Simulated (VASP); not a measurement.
# SiC (Moissanite 3C) (F-43m) in VASP: single point with PBEsol

Aim: the single point of SiC (Moissanite 3C) with PBEsol.

Program: VASP 6.6.1. These are calculated values, not measurements. Logs are shortened: lines on timing, memory, paths and dates and some standing lists are left out, and cuts for length are marked.

**The experiment to reproduce.**

“Insight into the structural, elastic and electronic properties of a new orthorhombic 6O-SiC polytype”, 2020, pmc:7200658 quotes, for a bulk crystal of SiC: band gap 2.4 eV (indirect).

The runs below are set against these values where they give the same quantity.

## 1. The cell of the first run

Symmetry: F-43m, No. 216, cubic system. The conventional cell has a = 4.358 Å, b = 4.358 Å, c = 4.358 Å, α = 90.00°, β = 90.00°, γ = 90.00°. Si (site symmetry -43m) has 4 C at 1.89 Å within 2.5 Å. Within 2.5 Å of C (site symmetry -43m) lie 4 Si at 1.89 Å.

## 2. Single point, PBEsol

Input file INCAR:

```
ALGO     = Normal         # electronic algorithm
EDIFF    = 1E-7           # SCF threshold, eV
ENCUT    = 520            # plane-wave cutoff, eV
GGA      = PS             # functional
ISIF     = 2              # what is computed and relaxed
ISMEAR   = 0              # smearing method
LASPH    = T              # aspherical terms in the spheres
LCHARG   = T              # write CHGCAR
LELF     = T              # ELF
LREAL    = F              # projectors in reciprocal space
LUSENCCL = F            
LVHAR    = T            
LWAVE    = F              # write WAVECAR
NBANDS   = 11             # bands
NELM     = 100            # most SCF steps
PREC     = Accurate       # precision mode
SIGMA    = 0.01           # smearing width, eV
```

Input file KPOINTS:

```
k-points
0
Gamma
  6 6 6
```

Input file POSCAR:

```
SiC
1.0
    0.0000000000      2.1790000000      2.1790000000
    2.1790000000      0.0000000000      2.1790000000
    2.1790000000      2.1790000000      0.0000000000
Si C
1 1
Direct
    0.0000000000      0.0000000000      0.0000000000
    0.2500000000      0.2500000000      0.2500000000
```

Potentials or basis: VASP PAW PBE potentials, release 64 (Si, C).

On the command line:

```console
$ cat potpaw_PBE.64/Si/POTCAR potpaw_PBE.64/C/POTCAR > POTCAR
$ mpirun -np 1 vasp_std > vasp.out
```

OUTCAR:

```text
EDIFF = 1E-7
   ENCUT = 520
   GGA = PS
   ISIF = 2
   ISMEAR = 0
   LASPH = T
   LREAL = F
   NELM = 100
   PREC = Accurate

 ion  position               nearest neighbor table
   1  0.000  0.000  0.000-   2 1.89   2 1.89   2 1.89   2 1.89
   2  0.250  0.250  0.250-   1 1.89   1 1.89   1 1.89   1 1.89

  LATTYP: Found a face centered cubic cell.
 ALAT       =     4.3580000000

  Lattice vectors:

 A1 = (   0.0000000000,   2.1790000000,   2.1790000000)
 A2 = (   2.1790000000,   0.0000000000,   2.1790000000)
 A3 = (   2.1790000000,   2.1790000000,   0.0000000000)

Analysis of symmetry for initial positions (statically):
=====================================================================
 Subroutine PRICEL returns:
 Original cell was already a primitive cell.

 Routine SETGRP: Setting up the symmetry group for a
 face centered cubic supercell.

 Subroutine GETGRP returns: Found 24 space group operations
 (whereof 24 operations were pure point group operations)
 out of a pool of 48 trial point group operations.

The static configuration has the point symmetry T_d .

Analysis of symmetry for dynamics (positions and initial velocities):
=====================================================================
 Subroutine PRICEL returns:
 Original cell was already a primitive cell.

 Routine SETGRP: Setting up the symmetry group for a
 face centered cubic supercell.

 Subroutine GETGRP returns: Found 24 space group operations
 (whereof 24 operations were pure point group operations)
 out of a pool of 48 trial point group operations.

The dynamic configuration has the point symmetry T_d .

 Subroutine INISYM returns: Found 24 space group operations
 (whereof 24 operations are pure point group operations),
 and found     1 'primitive' translations

----------------------------------------------------------------------------------------

                                     Primitive cell

  volume of cell :      20.6920

  direct lattice vectors                    reciprocal lattice vectors
     0.000000000  2.179000000  2.179000000    -0.229463056  0.229463056  0.229463056
     2.179000000  0.000000000  2.179000000     0.229463056 -0.229463056  0.229463056
     2.179000000  2.179000000  0.000000000     0.229463056  0.229463056 -0.229463056

  length of vectors
     3.081571352  3.081571352  3.081571352     0.397441672  0.397441672  0.397441672

  position of ions in fractional coordinates (direct lattice)
     0.000000000  0.000000000  0.000000000
     0.250000000  0.250000000  0.250000000
[... 76 lines left out ...]
   POTIM  = 0.5000    time-step for ionic-motion
   TEBEG  =    0.0;   TEEND  =   0.0 temperature during run
   PSTRESS=    0.0 pullay stress
   NELECT =       8.0000    total number of electrons
   NUPDOWN=      -1.0000    fix difference up-down
   EMIN   =  10.00;   EMAX   =-10.00  energy-range for DOS
   EFERMI =   0.00;   METHOD = LEGACY
   ISMEAR =     0;   SIGMA  =   0.01  broadening in eV -4-tet -1-fermi 0-gaus
   EFERMI_NEDOS =   21; number of points for ismear=-14 and -15
   IALGO  =     38    algorithm
   IMIX   =      4    mixing-type and parameters
     AMIX     =   0.40;   BMIX     =  1.00
     AMIX_MAG =   1.60;   BMIX_MAG =  1.00
  volume/ion in A,a.u.               =      10.35        69.82
  Fermi-wavevector in a.u.,A,eV,Ry     =   1.192626  2.253736 19.352338  1.422357
  Thomas-Fermi vector in A             =   2.328660
   LORBIT       =      0    0 simple, 1 ext, 2 COOP (PROOUT), +10 PAW based schemes
   GGA     = PS    functional components
   LHFCALC =     F    Hartree Fock is set to
   AEXX    =    0.0000 exact exchange contribution
   IVDW    =     0    specifies the selected vdW correction
   LEPSILON=     F    determine dielectric tensor
   LRPA    =     F    only Hartree local field effects (RPA)
 non-spin polarized calculation
 Gauss-broadening in eV      SIGMA  =   0.01
  energy-cutoff  :      520.00
  volume of cell :       20.69
 maximum number of plane-waves:       568
   NGX = 11   NGY = 11   NGZ = 11

 number of electron       8.0000001 magnetization

 Free energy of the ion-electron system (eV)
  ---------------------------------------------------
  ext. energy  EPLUGINS =         0.00000000
  ---------------------------------------------------
  free energy    TOTEN  =       -15.90367020 eV

  energy without entropy =      -15.90367020  energy(sigma->0) =      -15.90367020

 E-fermi :   8.1950     XC(G=0): -11.5032

 val. band max:        8.0645290109   @ k =   0.0000   0.0000   0.0000
 cond. band min:       9.2911942686   @ k =   0.5000   0.5000   0.0000
 fundamental gap:      1.2266652576
 Fermi energy:         8.1950281727

 k-point     1 :       0.0000    0.0000    0.0000
  band No.  band energies     occupation
      1      -7.3634      2.00000
      2       8.0645      2.00000
      3       8.0645      2.00000
      4       8.0645      2.00000
      5      14.2498      0.00000
      6      15.3001      0.00000
      7      15.3001      0.00000
      8      15.3001      0.00000
      9      22.5140      0.00000
     10      22.5140      0.00000
     11      24.3204      0.00000
[... 197 lines left out ...]
 k-point    16 :      -0.3333    0.5000    0.1667
  band No.  band energies     occupation
      1      -2.1172      2.00000
      2       0.7463      2.00000
      3       3.5035      2.00000
      4       3.6235      2.00000
      5      11.9559      0.00000
      6      15.0535      0.00000
      7      18.8155      0.00000
      8      20.1838      0.00000
      9      22.1653      0.00000
     10      25.6782      0.00000
     11      29.1749      0.00000

------------------------ aborting loop because EDIFF is reached ----------------------------------------

  FORCE on cell =-STRESS in cart. coord.  units (eV):
  Direction    XX          YY          ZZ          XY          YZ          ZX
  --------------------------------------------------------------------------------------
  -------------------------------------------------------------------------------------
  Total        0.0274767      0.0274767      0.0274767     -0.0000000     -0.0000000      0.0000000
  in kB        2.1275168      2.1275168      2.1275168     -0.0000000     -0.0000000      0.0000000
  external PRESSURE =       2.1275168 kB  Pullay stress =       0.0000000 kB

 VOLUME and BASIS-vectors are now :
 -----------------------------------------------------------------------------
  energy-cutoff  :      520.00
  volume of cell :       20.69
      direct lattice vectors                 reciprocal lattice vectors
     0.000000000  2.179000000  2.179000000    -0.229463056  0.229463056  0.229463056
     2.179000000  0.000000000  2.179000000     0.229463056 -0.229463056  0.229463056
     2.179000000  2.179000000  0.000000000     0.229463056  0.229463056 -0.229463056

 POSITION                                       TOTAL-FORCE (eV/Angst)
 -----------------------------------------------------------------------------------
      0.00000      0.00000      0.00000        -0.000000     -0.000000     -0.000000
      1.08950      1.08950      1.08950         0.000000      0.000000      0.000000
 -----------------------------------------------------------------------------------
    total drift:                                0.000000      0.000000      0.000000

  FREE ENERGIE OF THE ION-ELECTRON SYSTEM (eV)
  ---------------------------------------------------
  free  energy   TOTEN  =       -15.9036702021 eV

  energy  without entropy=      -15.9036702021  energy(sigma->0) =      -15.90367020
```

Wall time 20 s (1 × NVIDIA H100 80GB with 1 thread of AMD EPYC 7R13 (Zen 3), shared host); peak memory 1.2 GiB.

What came out:

| Property | Result |
| --- | --- |
| Free energy | -15.9037 eV |
| Pressure | 0.2 GPa |
| Band gap on the k mesh | 1.23 eV, indirect (least direct gap 4.44 eV) |

Caveat: the PAW data sets were made with another functional, which shifts forces and pressure a little.

## 3. How close it comes

Step 2. Against the measured gap of SiC, 2.4 eV (indirect; quoted in “Insight into the structural, elastic and electronic properties of a new orthorhombic 6O-SiC polytype”, 2020, pmc:7200658), the calculated 1.23 eV is off by -1.17 eV. The value is that of PBEsol on a finite k mesh, which can miss the band edges, without temperature or zero-point motion. Semilocal functionals fall short of measured gaps as a rule.
